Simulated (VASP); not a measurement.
# SrCa3 (Fm-3m) in VASP: single point with PBEsol

Aim: the single point of SrCa3 with PBEsol.

Program: VASP 6.6.1. These are calculated values, not measurements. Logs are shortened: lines on timing, memory, paths and dates and some standing lists are left out, and cuts for length are marked.

### Step 1. The crystal as given

Symmetry: Fm-3m, No. 225, cubic system. Conventional cell: a = 9.036 Å, b = 9.036 Å, c = 9.036 Å, α = 90.00°, β = 90.00°, γ = 90.00°. Sr (site symmetry m-3m) has 8 Ca at 3.91 Å as nearest neighbours. Around Ca (site symmetry -43m) lie 4 Sr at 3.91 Å and 4 Ca at 3.91 Å. Ca (site symmetry m-3m) has 8 Ca at 3.91 Å as nearest neighbours.

The cell comes from a database or a generator and needn't be the stable form of this composition.

### Step 2. Single point, PBEsol

INCAR

```
PREC = Accurate
ENCUT = 520
EDIFF = 1E-7
ISMEAR = 1
SIGMA = 0.1
LREAL = F
LASPH = T
NELM = 100
ALGO = Normal
ISIF = 2
LWAVE = F
LCHARG = F
GGA = PS
NBANDS = 28
```

KPOINTS

```
regular mesh
0
Gamma
  5 5 5
```

POSCAR

```
SrCa3
1.0
    0.0000000000      4.5178760000      4.5178760000
    4.5178760000      0.0000000000      4.5178760000
    4.5178760000      4.5178760000      0.0000000000
Sr Ca
1 3
Direct
    0.0000000000      0.0000000000      0.0000000000
    0.2500000000      0.2500000000      0.2500000000
    0.7500000000      0.7500000000      0.7500000000
    0.5000000000      0.5000000000      0.5000000000
```

Potentials or basis: VASP PAW PBE potentials, release 64 (Sr_sv, Ca_sv).

The run is started by

```bash
cat potpaw_PBE.64/Sr_sv/POTCAR potpaw_PBE.64/Ca_sv/POTCAR > POTCAR
mpirun -np 1 vasp_std > vasp.out
```

OUTCAR:

```text
PREC = Accurate
   ENCUT = 520
   EDIFF = 1E-7
   ISMEAR = 1
   LREAL = F
   LASPH = T
   NELM = 100
   ISIF = 2
   GGA = PS

 ion  position               nearest neighbor table
   1  0.000  0.000  0.000-   3 3.91   3 3.91   3 3.91   2 3.91   2 3.91   2 3.91   3 3.91   2 3.91

   2  0.250  0.250  0.250-   1 3.91   1 3.91   1 3.91   1 3.91
   3  0.750  0.750  0.750-   1 3.91   1 3.91   1 3.91   1 3.91
   4  0.500  0.500  0.500-

  LATTYP: Found a face centered cubic cell.
 ALAT       =     9.0357520000

  Lattice vectors:

 A1 = (   0.0000000000,   4.5178760000,   4.5178760000)
 A2 = (   4.5178760000,   0.0000000000,   4.5178760000)
 A3 = (   4.5178760000,   4.5178760000,   0.0000000000)

Analysis of symmetry for initial positions (statically):
=====================================================================
 Subroutine PRICEL returns:
 Original cell was already a primitive cell.

 Routine SETGRP: Setting up the symmetry group for a
 face centered cubic supercell.

 Subroutine GETGRP returns: Found 48 space group operations
 (whereof 48 operations were pure point group operations)
 out of a pool of 48 trial point group operations.

The static configuration has the point symmetry O_h .

Analysis of symmetry for dynamics (positions and initial velocities):
=====================================================================
 Subroutine PRICEL returns:
 Original cell was already a primitive cell.

 Routine SETGRP: Setting up the symmetry group for a
 face centered cubic supercell.

 Subroutine GETGRP returns: Found 48 space group operations
 (whereof 48 operations were pure point group operations)
 out of a pool of 48 trial point group operations.

The dynamic configuration has the point symmetry O_h .

 Subroutine INISYM returns: Found 48 space group operations
 (whereof 48 operations are pure point group operations),
 and found     1 'primitive' translations

----------------------------------------------------------------------------------------

                                     Primitive cell

  volume of cell :     184.4306

  direct lattice vectors                    reciprocal lattice vectors
     0.000000000  4.517876000  4.517876000    -0.110671475  0.110671475  0.110671475
     4.517876000  0.000000000  4.517876000     0.110671475 -0.110671475  0.110671475
     4.517876000  4.517876000  0.000000000     0.110671475  0.110671475 -0.110671475

  length of vectors
     6.389241512  6.389241512  6.389241512     0.191688617  0.191688617  0.191688617

  position of ions in fractional coordinates (direct lattice)
     0.000000000  0.000000000  0.000000000
     0.250000000  0.250000000  0.250000000
     0.750000000  0.750000000  0.750000000
     0.500000000  0.500000000  0.500000000

  ion indices of the primitive-cell ions
   primitive index   ion index
                 1           1
                 2           2
                 3           3
                 4           4

----------------------------------------------------------------------------------------

 KPOINTS: regular mesh

Automatic generation of k-mesh.
 Grid dimensions read from file:
 generate k-points for:    5    5    5

 Generating k-lattice:

  Cartesian coordinates                     Fractional coordinates (reciprocal lattice)
    -0.022134295  0.022134295  0.022134295     0.200000000  0.000000000  0.000000000
     0.022134295 -0.022134295  0.022134295     0.000000000  0.200000000  0.000000000
     0.022134295  0.022134295 -0.022134295     0.000000000  0.000000000  0.200000000

  Length of vectors
     0.038337723  0.038337723  0.038337723

  Shift w.r.t. Gamma in fractional coordinates (k-lattice)
     0.000000000  0.000000000  0.000000000

 Subroutine IBZKPT returns following result:
 ===========================================

 Found     10 irreducible k-points:

 Following reciprocal coordinates:
            Coordinates               Weight
  0.000000  0.000000  0.000000      1.000000
  0.200000  0.000000  0.000000      8.000000
  0.400000  0.000000  0.000000      8.000000
  0.200000  0.200000  0.000000      6.000000
  0.400000  0.200000  0.000000     24.000000
 -0.400000  0.200000  0.000000     24.000000
 -0.200000  0.200000  0.000000     12.000000
  0.400000  0.400000  0.000000      6.000000
 -0.400000  0.400000  0.000000     12.000000
 -0.400000  0.400000  0.200000     24.000000
   k-points           NKPTS =     10   k-points in BZ     NKDIM =     10   number of bands    NBANDS=     28
   number of dos      NEDOS =    301   number of ions     NIONS =      4
   total plane-waves  NPLWV = 110592
   dimension x,y,z NGX =    48 NGY =   48 NGZ =   48
   dimension x,y,z NGXF=    96 NGYF=   96 NGZF=   96
   ions per type =               1   3
   NGX,Y,Z   is equivalent  to a cutoff of  12.49, 12.49, 12.49 a.u.
   NGXF,Y,Z  is equivalent  to a cutoff of  24.98, 24.98, 24.98 a.u.
 SYSTEM =  unknown system
   PREC   = accura    normal or accurate (medium, high low for compatibility)
   ISTART =      0    job   : 0-new  1-cont  2-samecut
   ICHARG =      2    charge: 1-file 2-atom 10-const
   ISPIN  =      1    spin polarized calculation?
   LNONCOLLINEAR =      F non collinear calculations
   LSORBIT =      F    spin-orbit coupling
   LASPH  =      T    aspherical Exc in radial PAW
   ENCUT  =  520.0 eV  38.22 Ry    6.18 a.u.  11.88 11.88 11.88*2*pi/ulx,y,z
   NELM   =    100;   NELMIN=  2; NELMDL= -5     # of ELM steps
   EDIFF  = 0.1E-06   stopping-criterion for ELM
   LREAL  =      F    real-space projection
   EDIFFG = 0.1E-05   stopping-criterion for IOM
   NSW    =      0    number of steps for IOM
   IBRION =     -1    ionic relax: 0-MD 1-quasi-New 2-CG
   NFREE  =      0    steps in history (QN), initial steepest desc. (CG)
   ISIF   =      2    stress and relaxation
   ISYM   =      2    0-nonsym 1-usesym 2-fastsym
   POTIM  = 0.5000    time-step for ionic-motion
   TEBEG  =    0.0;   TEEND  =   0.0 temperature during run
   PSTRESS=    0.0 pullay stress
   NELECT =      40.0000    total number of electrons
   NUPDOWN=      -1.0000    fix difference up-down
   EMIN   =  10.00;   EMAX   =-10.00  energy-range for DOS
   EFERMI =   0.00;   METHOD = LEGACY
   ISMEAR =     1;   SIGMA  =   0.10  broadening in eV -4-tet -1-fermi 0-gaus
   EFERMI_NEDOS =   21; number of points for ismear=-14 and -15
   IALGO  =     38    algorithm
   IMIX   =      4    mixing-type and parameters
     AMIX     =   0.40;   BMIX     =  1.00
     AMIX_MAG =   1.60;   BMIX_MAG =  1.00
  volume/ion in A,a.u.               =      46.11       311.15
  Fermi-wavevector in a.u.,A,eV,Ry     =   0.983597  1.858729 13.163134  0.967463
  Thomas-Fermi vector in A             =   2.114767
   LORBIT       =      0    0 simple, 1 ext, 2 COOP (PROOUT), +10 PAW based schemes
   GGA     = PS    functional components
   LHFCALC =     F    Hartree Fock is set to
   AEXX    =    0.0000 exact exchange contribution
   IVDW    =     0    specifies the selected vdW correction
   LEPSILON=     F    determine dielectric tensor
   LRPA    =     F    only Hartree local field effects (RPA)
 non-spin polarized calculation
 Methfessel and Paxton  Order N= 1 SIGMA  =   0.10
  energy-cutoff  :      520.00
  volume of cell :      184.43
 maximum number of plane-waves:      4974
   NGX = 23   NGY = 23   NGZ = 23

 number of electron      39.9999999 magnetization

 Free energy of the ion-electron system (eV)
  ---------------------------------------------------
  ext. energy  EPLUGINS =         0.00000000
  ---------------------------------------------------
  free energy    TOTEN  =        -8.07092151 eV

  energy without entropy =       -8.04954891  energy(sigma->0) =       -8.06379731

 E-fermi :   1.7472     XC(G=0):  -7.6506

 val. band max:        1.7332940532   @ k =  -0.4000   0.2000   0.0000
 cond. band min:       1.7569832630   @ k =  -0.4000   0.4000   0.0000
 fundamental gap:      0.0236892097
 Fermi energy:         1.7471996245

 k-point     1 :       0.0000    0.0000    0.0000
  band No.  band energies     occupation
      1     -40.3053      2.00000
      2     -40.3015      2.00000
      3     -40.2840      2.00000
      4     -34.5129      2.00000
      5     -21.3762      2.00000
      6     -21.3762      2.00000
[... 20 lines left out ...]
     27       3.9743      0.00000
     28       3.9743      0.00000

 k-point     2 :       0.2000    0.0000    0.0000
  band No.  band energies     occupation
      1     -40.3046      2.00000
      2     -40.3017      2.00000
      3     -40.2845      2.00000
      4     -34.5129      2.00000
      5     -21.3808      2.00000
      6     -21.3802      2.00000
[... 20 lines left out ...]
     27       3.8106      0.00000
     28       4.1325      0.00000

 k-point     3 :       0.4000    0.0000    0.0000
  band No.  band energies     occupation
      1     -40.3033      2.00000
      2     -40.3021      2.00000
      3     -40.2853      2.00000
      4     -34.5129      2.00000
      5     -21.3843      2.00000
      6     -21.3843      2.00000
[... 20 lines left out ...]
     27       3.3150     -0.00000
     28       3.3150     -0.00000

 k-point     4 :       0.2000    0.2000    0.0000
  band No.  band energies     occupation
      1     -40.3044      2.00000
      2     -40.3017      2.00000
      3     -40.2846      2.00000
      4     -34.5129      2.00000
      5     -21.3851      2.00000
      6     -21.3851      2.00000
[... 20 lines left out ...]
     27       3.8781      0.00000
     28       4.1218      0.00000

 k-point     5 :       0.4000    0.2000    0.0000
  band No.  band energies     occupation
      1     -40.3034      2.00000
      2     -40.3020      2.00000
      3     -40.2854      2.00000
      4     -34.5129      2.00000
      5     -21.3891      2.00000
      6     -21.3875      2.00000
[... 20 lines left out ...]
     27       3.5742     -0.00000
     28       3.5993     -0.00000

 k-point     6 :      -0.4000    0.2000    0.0000
  band No.  band energies     occupation
      1     -40.3027      2.00000
      2     -40.3023      2.00000
      3     -40.2857      2.00000
      4     -34.5129      2.00000
      5     -21.3879      2.00000
      6     -21.3861      2.00000
[... 20 lines left out ...]
     27       3.1702     -0.00000
     28       3.2247     -0.00000

 k-point     7 :      -0.2000    0.2000    0.0000
  band No.  band energies     occupation
      1     -40.3038      2.00000
      2     -40.3019      2.00000
      3     -40.2851      2.00000
      4     -34.5129      2.00000
      5     -21.3840      2.00000
      6     -21.3832      2.00000
[... 20 lines left out ...]
     27       3.5970     -0.00000
     28       3.8689      0.00000

 k-point     8 :       0.4000    0.4000    0.0000
  band No.  band energies     occupation
      1     -40.3029      2.00000
      2     -40.3020      2.00000
      3     -40.2858      2.00000
      4     -34.5129      2.00000
      5     -21.3939      2.00000
      6     -21.3939      2.00000
[... 20 lines left out ...]
     27       3.7823      0.00000
     28       3.7823      0.00000

 k-point     9 :      -0.4000    0.4000    0.0000
  band No.  band energies     occupation
      1     -40.3025      2.00000
      2     -40.3022      2.00000
      3     -40.2860      2.00000
      4     -34.5129      2.00000
      5     -21.3934      2.00000
      6     -21.3921      2.00000
[... 20 lines left out ...]
     27       3.5230     -0.00000
     28       3.5397     -0.00000

 k-point    10 :      -0.4000    0.4000    0.2000
  band No.  band energies     occupation
      1     -40.3027      2.00000
      2     -40.3022      2.00000
      3     -40.2859      2.00000
      4     -34.5129      2.00000
      5     -21.3936      2.00000
      6     -21.3845      2.00000
[... 20 lines left out ...]
     27       3.4143     -0.00000
     28       3.5698     -0.00000

------------------------ aborting loop because EDIFF is reached ----------------------------------------

  FORCE on cell =-STRESS in cart. coord.  units (eV):
  Direction    XX          YY          ZZ          XY          YZ          ZX
  --------------------------------------------------------------------------------------
  -------------------------------------------------------------------------------------
  Total       -1.1554630     -1.1554630     -1.1554630     -0.0000000     -0.0000000     -0.0000000
  in kB      -10.0376880    -10.0376880    -10.0376880     -0.0000000     -0.0000000     -0.0000000
  external PRESSURE =     -10.0376880 kB  Pullay stress =       0.0000000 kB

 VOLUME and BASIS-vectors are now :
 -----------------------------------------------------------------------------
  energy-cutoff  :      520.00
  volume of cell :      184.43
      direct lattice vectors                 reciprocal lattice vectors
     0.000000000  4.517876000  4.517876000    -0.110671475  0.110671475  0.110671475
     4.517876000  0.000000000  4.517876000     0.110671475 -0.110671475  0.110671475
     4.517876000  4.517876000  0.000000000     0.110671475  0.110671475 -0.110671475

 POSITION                                       TOTAL-FORCE (eV/Angst)
 -----------------------------------------------------------------------------------
      0.00000      0.00000      0.00000        -0.000000      0.000000     -0.000000
      2.25894      2.25894      2.25894         0.000000      0.000000      0.000000
      6.77681      6.77681      6.77681         0.000000     -0.000000      0.000000
      4.51788      4.51788      4.51788        -0.000000      0.000000     -0.000000
 -----------------------------------------------------------------------------------
    total drift:                               -0.000000     -0.000000     -0.000000

  FREE ENERGIE OF THE ION-ELECTRON SYSTEM (eV)
  ---------------------------------------------------
  free  energy   TOTEN  =        -8.0709215111 eV

  energy  without entropy=       -8.0495489053  energy(sigma->0) =       -8.06379731
```

It took 59 s on 1 thread of Intel Xeon Platinum 8375C at 2.90GHz (Ice Lake), shared host; peak memory 0.33 GiB.

What came out:

- Free energy: -8.0709 eV
- Pressure: -1.0 GPa
- Band gap on the k mesh: none (metal or under the smearing width)

Levels at points of the mesh, in eV from the Fermi level:
```csv
k point,band 17,band 18,band 19,band 20,band 21,band 22,band 23,band 24
"(0.00, 0.00, 0.00)",-3.93,0.01,0.01,0.20,0.20,0.20,0.45,0.45
```

Caveat: the PAW data sets were made with another functional, which shifts forces and pressure a little.
